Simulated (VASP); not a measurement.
# BiO (R3m) in VASP: a series of runs

The runs below take BiO through equation of state, with PBE+D3(BJ).

Everything below comes from runs of VASP 6.6.1. Logs are shortened: lines on timing, memory, paths and dates and some standing lists are left out, and cuts for length are marked.

### 1 Starting point

The structure is trigonal, space group R3m (No. 160). Conventional cell: a = 3.973 Å, b = 3.973 Å, c = 9.303 Å, α = 90.00°, β = 90.00°, γ = 120.00°. Bi (site symmetry 3m) has 4 O at 2.39 to 2.42 Å as nearest neighbours. Around O (site symmetry 3m) lie 4 Bi at 2.39 to 2.42 Å.

The cell comes from a database or a generator and needn't be the stable form of this composition.

### 2 Equation of state, PBE+D3(BJ), 20.35 Å³/atom (a relaxed cell with its volume scaled by 0.96)

Contents of INCAR:

```
PREC = Accurate
ENCUT = 520
EDIFF = 1E-6
ISMEAR = -1
SIGMA = 0.05
LREAL = False
LASPH = True
NELM = 80
ALGO = Normal
ISIF = 2
LWAVE = False
LCHARG = False
GGA = PE
IVDW = 12
```

Contents of KPOINTS:

```
regular mesh
0
Gamma
  8 8 8
```

Contents of POSCAR:

```
BiO                                     
1.0
    1.9597982108      1.1314900246      3.0590795037
   -1.9597982108      1.1314900246      3.0590795037
    0.0000000000     -2.2629800491      3.0590795037
  Bi              O             
     1     1
Direct
     0.0073140417498378    0.0073140417498378    0.0073140417498378
     0.2676859582501607    0.2676859582501607    0.2676859582501607
```

Potentials or basis: VASP PAW PBE potentials, release 64 (Bi_d, O).

The run is started by

```
cat potpaw_PBE.64/Bi_d/POTCAR potpaw_PBE.64/O/POTCAR > POTCAR
mpirun -np 1 vasp_std > vasp.out
```

OUTCAR:

```text
PREC = Accurate
   ENCUT = 520
   EDIFF = 1E-6
   ISMEAR = -1
   LREAL = False
   LASPH = True
   NELM = 80
   ISIF = 2
   GGA = PE
   IVDW = 12
 IVDW          = 12

 ion  position               nearest neighbor table
   1  0.007  0.007  0.007-   2 2.36   2 2.36   2 2.36   2 2.39
   2  0.268  0.268  0.268-   1 2.36   1 2.36   1 2.36   1 2.39

  LATTYP: Found a trigonal (rhomboedric) cell.
 ALAT       =     3.8051341780
 COS(alpha) =     0.4694665661

  Lattice vectors:

 A1 = (   1.9597982108,   1.1314900246,   3.0590795037)
 A2 = (  -1.9597982108,   1.1314900246,   3.0590795037)
 A3 = (   0.0000000000,  -2.2629800491,   3.0590795037)

Analysis of symmetry for initial positions (statically):
=====================================================================
 Subroutine PRICEL returns:
 Original cell was already a primitive cell.

 Routine SETGRP: Setting up the symmetry group for a
 trigonal (rhombohedral) supercell.

 Subroutine GETGRP returns: Found  6 space group operations
 (whereof  6 operations were pure point group operations)
 out of a pool of 12 trial point group operations.

The static configuration has the point symmetry C_3v.

Analysis of symmetry for dynamics (positions and initial velocities):
=====================================================================
 Subroutine PRICEL returns:
 Original cell was already a primitive cell.

 Routine SETGRP: Setting up the symmetry group for a
 trigonal (rhombohedral) supercell.

 Subroutine GETGRP returns: Found  6 space group operations
 (whereof  6 operations were pure point group operations)
 out of a pool of 12 trial point group operations.

The dynamic configuration has the point symmetry C_3v.

 Subroutine INISYM returns: Found  6 space group operations
 (whereof  6 operations are pure point group operations),
 and found     1 'primitive' translations

----------------------------------------------------------------------------------------

                                     Primitive cell

  volume of cell :      40.7009

  direct lattice vectors                    reciprocal lattice vectors
     1.959798211  1.131490025  3.059079504     0.255128307  0.147298397  0.108965240
    -1.959798211  1.131490025  3.059079504    -0.255128307  0.147298397  0.108965240
     0.000000000 -2.262980049  3.059079504     0.000000000 -0.294596794  0.108965240

  length of vectors
     3.805134178  3.805134178  3.805134178     0.314103000  0.314103000  0.314103000

  position of ions in fractional coordinates (direct lattice)
     0.007314042  0.007314042  0.007314042
     0.267685958  0.267685958  0.267685958

  ion indices of the primitive-cell ions
   primitive index   ion index
                 1           1
[... 88 lines left out ...]
   ISMEAR =    -1;   SIGMA  =   0.05  broadening in eV -4-tet -1-fermi 0-gaus
   EFERMI_NEDOS =   21; number of points for ismear=-14 and -15
   IALGO  =     38    algorithm
   IMIX   =      4    mixing-type and parameters
     AMIX     =   0.40;   BMIX     =  1.00
     AMIX_MAG =   1.60;   BMIX_MAG =  1.00
  volume/ion in A,a.u.               =      20.35       137.33
  Fermi-wavevector in a.u.,A,eV,Ry     =   1.313046  2.481297 23.457661  1.724089
  Thomas-Fermi vector in A             =   2.443396
   LORBIT       =      0    0 simple, 1 ext, 2 COOP (PROOUT), +10 PAW based schemes
   GGA     = PE    functional components
   LHFCALC =     F    Hartree Fock is set to
   AEXX    =    0.0000 exact exchange contribution
   IVDW    =    12    specifies the selected vdW correction
   LEPSILON=     F    determine dielectric tensor
   LRPA    =     F    only Hartree local field effects (RPA)
 non-spin polarized calculation
  energy-cutoff  :      520.00
  volume of cell :       40.70
 maximum number of plane-waves:      1124
   NGX = 15   NGY = 15   NGZ = 15

 number of electron      20.9999994 magnetization

 Free energy of the ion-electron system (eV)
  ---------------------------------------------------
  ext. energy  EPLUGINS =         0.00000000
  ---------------------------------------------------
  free energy    TOTEN  =        -9.84948842 eV

  energy without entropy =       -9.83816387  energy(sigma->0) =       -9.84382614

 E-fermi :   7.4347     XC(G=0): -10.0651

 val. band max:        7.3813988214   @ k =   0.5000   0.3750   0.2500
 cond. band min:       7.4437865617   @ k =  -0.2500   0.5000   0.2500
 fundamental gap:      0.0623877403
 Fermi energy:         7.4346505296

 k-point     1 :       0.0000    0.0000    0.0000
  band No.  band energies     occupation
      1     -16.5026      2.00000
      2     -16.5026      2.00000
      3     -16.4813      2.00000
      4     -16.4490      2.00000
      5     -16.4490      2.00000
      6     -12.7173      2.00000
      7      -2.8846      2.00000
      8       2.7835      2.00000
      9       2.7835      2.00000
     10       3.0415      2.00000
     11       9.6799      0.00000
     12       9.6799      0.00000
     13      10.0419      0.00000
     14      13.0622      0.00000
[... 377 lines left out ...]
      1     -16.5685      2.00000
      2     -16.4800      2.00000
      3     -16.4735      2.00000
      4     -16.4503      2.00000
      5     -16.4259      2.00000
      6     -12.1452      2.00000
      7      -3.7128      2.00000
      8       1.8977      2.00000
      9       2.4474      2.00000
     10       3.3972      2.00000
     11       7.5565      0.16066
     12       9.5939      0.00000
     13      10.2696      0.00000
     14      15.3675      0.00000

 [... further k-points ...]

------------------------ aborting loop because EDIFF is reached ----------------------------------------

 Edisp (eV)   -0.56336

 E8    (eV) :    -0.2544

  FORCE on cell =-STRESS in cart. coord.  units (eV):
  Direction    XX          YY          ZZ          XY          YZ          ZX
  --------------------------------------------------------------------------------------
  -------------------------------------------------------------------------------------
  Total       1.02444     1.02444     0.85517     0.00000     0.00000     0.00000
  in kB      40.32669    40.32669    33.66342     0.00000     0.00000     0.00000
  external pressure =       38.11 kB  Pullay stress =        0.00 kB

 VOLUME and BASIS-vectors are now :
 -----------------------------------------------------------------------------
  energy-cutoff  :      520.00
  volume of cell :       40.70
      direct lattice vectors                 reciprocal lattice vectors
     1.959798211  1.131490025  3.059079504     0.255128307  0.147298397  0.108965240
    -1.959798211  1.131490025  3.059079504    -0.255128307  0.147298397  0.108965240
     0.000000000 -2.262980049  3.059079504     0.000000000 -0.294596794  0.108965240

 POSITION                                       TOTAL-FORCE (eV/Angst)
 -----------------------------------------------------------------------------------
      0.00000      0.00000      0.06712         0.000000     -0.000000     -0.018183
      0.00000      0.00000      2.45662         0.000000      0.000000      0.018183
 -----------------------------------------------------------------------------------
    total drift:                                0.000000      0.000000      0.000716

  FREE ENERGIE OF THE ION-ELECTRON SYSTEM (eV)
  ---------------------------------------------------
  free  energy   TOTEN  =       -10.4128497700 eV

  energy  without entropy=      -10.4015252219  energy(sigma->0) =      -10.40718750
```

OSZICAR:

```text
N       E                     dE             d eps       ncg     rms          rms(c)
DAV:   1     0.188509747936E+03    0.18851E+03   -0.11292E+04  1820   0.172E+03
DAV:   2     0.477404433253E+01   -0.18374E+03   -0.18001E+03  1970   0.439E+02
DAV:   3    -0.115836314286E+02   -0.16358E+02   -0.16175E+02  2234   0.133E+02
DAV:   4    -0.119402781762E+02   -0.35665E+00   -0.35535E+00  1996   0.228E+01
DAV:   5    -0.119532060833E+02   -0.12928E-01   -0.12928E-01  2492   0.397E+00    0.878E+00
DAV:   6    -0.101082512836E+02    0.18450E+01   -0.17243E+01  2574   0.476E+01    0.474E+00
DAV:   7    -0.986092664940E+01    0.24732E+00   -0.25144E+00  1862   0.115E+01    0.146E+00
DAV:   8    -0.986474498823E+01   -0.38183E-02   -0.33478E-01  1964   0.546E+00    0.113E+00
DAV:   9    -0.984939688160E+01    0.15348E-01   -0.50670E-02  1880   0.195E+00    0.152E-01
DAV:  10    -0.984950410477E+01   -0.10722E-03   -0.27832E-03  2126   0.372E-01    0.331E-02
DAV:  11    -0.984949405869E+01    0.10046E-04   -0.19846E-04  2490   0.133E-01    0.264E-02
DAV:  12    -0.984948959593E+01    0.44628E-05   -0.32038E-05  2108   0.663E-02    0.791E-03
DAV:  13    -0.984948899933E+01    0.59660E-06   -0.12163E-05  1936   0.261E-02    0.362E-03
DAV:  14    -0.984948841608E+01    0.58325E-06   -0.24983E-06  1468   0.134E-02
   1 F= -.10412850E+02 E0= -.10407187E+02  d E =-.113245E-01
```

Run time: 33 s. Hardware: 1 thread of Intel Xeon Platinum 8259CL at 2.50GHz (Skylake/Cascade Lake), shared host; peak memory 0.19 GiB.

What came out:

```yaml
Free_energy: -10.4128 eV
Pressure: 3.8 GPa
Largest_force: 0.018 eV/Å
Band_gap_on_the_k_mesh: none (metal or under the smearing width)
Dispersion_energy_per_atom: -0.282 eV
```

Caveat: spin-orbit coupling is left out, which moves the levels of the heavy elements; an odd number of electrons without spin polarisation forces a metal; a magnetic or distorted state may lie lower; pairwise dispersion overbinds metals, which lowers pressure and volume.

### 3 Equation of state, PBE+D3(BJ), 20.77 Å³/atom (a relaxed cell with its volume scaled by 0.98)

INCAR is that of step 2.

KPOINTS is that of step 2.

Contents of POSCAR:

```
BiO                                     
1.0
    1.9733144876      1.1392936506      3.0801772704
   -1.9733144876      1.1392936506      3.0801772704
    0.0000000000     -2.2785873013      3.0801772704
  Bi              O             
     1     1
Direct
     0.0073140417498378    0.0073140417498378    0.0073140417498378
     0.2676859582501607    0.2676859582501607    0.2676859582501607
```

Potentials or basis: VASP PAW PBE potentials, release 64 (Bi_d, O).

The run is started by

```
cat potpaw_PBE.64/Bi_d/POTCAR potpaw_PBE.64/O/POTCAR > POTCAR
mpirun -np 1 vasp_std > vasp.out
```

Wall time 32 s (1 thread of Intel Xeon Platinum 8259CL at 2.50GHz (Skylake/Cascade Lake), shared host); peak memory 0.19 GiB.

It converged, with:

```yaml
Free_energy: -10.4285 eV
Pressure: 1.8 GPa
Largest_force: 0.008 eV/Å
Band_gap_on_the_k_mesh: none (metal or under the smearing width)
Dispersion_energy_per_atom: -0.276 eV
```

Caveat: spin-orbit coupling is left out, which moves the levels of the heavy elements; an odd number of electrons without spin polarisation forces a metal; a magnetic or distorted state may lie lower; pairwise dispersion overbinds metals, which lowers pressure and volume.

### 4 Equation of state, PBE+D3(BJ), 21.20 Å³/atom

INCAR is that of step 3.

KPOINTS is that of step 3.

Contents of POSCAR:

```
BiO                                     
1.0
    1.9866480981      1.1469918142      3.1009899103
   -1.9866480981      1.1469918142      3.1009899103
    0.0000000000     -2.2939836285      3.1009899103
  Bi              O             
     1     1
Direct
     0.0073140417498378    0.0073140417498378    0.0073140417498378
     0.2676859582501607    0.2676859582501607    0.2676859582501607
```

The run is started by

```
cat potpaw_PBE.64/Bi_d/POTCAR potpaw_PBE.64/O/POTCAR > POTCAR
mpirun -np 1 vasp_std > vasp.out
```

It took 41 s on 1 thread of Intel Xeon Platinum 8259CL at 2.50GHz (Skylake/Cascade Lake), shared host; peak memory 0.2 GiB.

The run converged. Its results:

```
Free energy                : -10.4342 eV
Pressure                   : 0.1 GPa
Band gap on the k mesh     : none (metal or under the smearing width)
Dispersion energy per atom : -0.270 eV
```

Caveat: spin-orbit coupling is left out, which moves the levels of the heavy elements; an odd number of electrons without spin polarisation forces a metal; a magnetic or distorted state may lie lower; pairwise dispersion overbinds metals, which lowers pressure and volume.

### 5 Equation of state, PBE+D3(BJ), 21.62 Å³/atom (a relaxed cell with its volume scaled by 1.02)

INCAR is that of step 4.

KPOINTS is that of step 4.

Contents of POSCAR:

```
BiO                                     
1.0
    1.9998050914      1.1545880079      3.1215268659
   -1.9998050914      1.1545880079      3.1215268659
    0.0000000000     -2.3091760158      3.1215268659
  Bi              O             
     1     1
Direct
     0.0073140417498378    0.0073140417498378    0.0073140417498378
     0.2676859582501607    0.2676859582501607    0.2676859582501607
```

The run is started by

```
cat potpaw_PBE.64/Bi_d/POTCAR potpaw_PBE.64/O/POTCAR > POTCAR
mpirun -np 1 vasp_std > vasp.out
```

Wall time 40 s (1 thread of Intel Xeon Platinum 8259CL at 2.50GHz (Skylake/Cascade Lake), shared host); peak memory 0.2 GiB.

The run converged. Its results:

```yaml
Free_energy: -10.4311 eV
Pressure: -1.5 GPa
Largest_force: 0.011 eV/Å
Band_gap_on_the_k_mesh: none (metal or under the smearing width)
Dispersion_energy_per_atom: -0.265 eV
```

Caveat: spin-orbit coupling is left out, which moves the levels of the heavy elements; an odd number of electrons without spin polarisation forces a metal; a magnetic or distorted state may lie lower; pairwise dispersion overbinds metals, which lowers pressure and volume.

### 6 Equation of state, PBE+D3(BJ), 22.05 Å³/atom (a relaxed cell with its volume scaled by 1.04)

INCAR is that of step 5.

KPOINTS is that of step 5.

Contents of POSCAR:

```
BiO                                     
1.0
    2.0127912026      1.1620855427      3.1417970888
   -2.0127912026      1.1620855427      3.1417970888
    0.0000000000     -2.3241710854      3.1417970888
  Bi              O             
     1     1
Direct
     0.0073140417498378    0.0073140417498378    0.0073140417498378
     0.2676859582501607    0.2676859582501607    0.2676859582501607
```

Potentials or basis: VASP PAW PBE potentials, release 64 (Bi_d, O).

The run is started by

```
cat potpaw_PBE.64/Bi_d/POTCAR potpaw_PBE.64/O/POTCAR > POTCAR
mpirun -np 1 vasp_std > vasp.out
```

Wall time 38 s (1 thread of Intel Xeon Platinum 8259CL at 2.50GHz (Skylake/Cascade Lake), shared host); peak memory 0.2 GiB.

The run converged. Its results:

* Free energy: -10.4200 eV
* Pressure: -2.9 GPa
* Largest force: 0.020 eV/Å
* Band gap on the k mesh: none (metal or under the smearing width)
* Dispersion energy per atom: -0.260 eV

Caveat: spin-orbit coupling is left out, which moves the levels of the heavy elements; an odd number of electrons without spin polarisation forces a metal; a magnetic or distorted state may lie lower; pairwise dispersion overbinds metals, which lowers pressure and volume.

### 7 Equation of state, PBE+D3(BJ)

Potentials or basis: VASP PAW PBE potentials, release 64 (Bi_d, O).

No new run: the results of the series are fitted here.

Results:

| Item | Value |
| --- | --- |
| Equilibrium volume | 21.25 Å³/atom |
| Bulk modulus at fixed shape and positions | 83 GPa |
| Pressure derivative of the bulk modulus | 4.6 (rough: it moves with the points fitted) |

Energy against volume, from the lowest point:
| volume (Å³/atom) | energy (meV/atom) |
| --- | --- |
| 20.350 | 10.68 |
| 20.774 | 2.85 |
| 21.198 | 0.00 |
| 21.622 | 1.58 |
| 22.046 | 7.13 |

Caveat: the cell was scaled at fixed shape and fractional positions, which overstates the stiffness of a crystal with free parameters, most of all of layers and chains; spin-orbit coupling is left out, which moves the levels of the heavy elements.

### 8 The reference run

An earlier run on the cell as given: functional PBEsol; potentials or basis VASP PAW PBE potentials, release 64 (Bi_d, O); cutoff 520 eV; k mesh 8 × 8 × 8; occupations fermi-dirac, width 0.05 eV; no spin polarisation.

* Pressure: -2.9 GPa
* Largest force: 0.036 eV/Å
* Band gap on the k mesh: none (metal or under the smearing width)
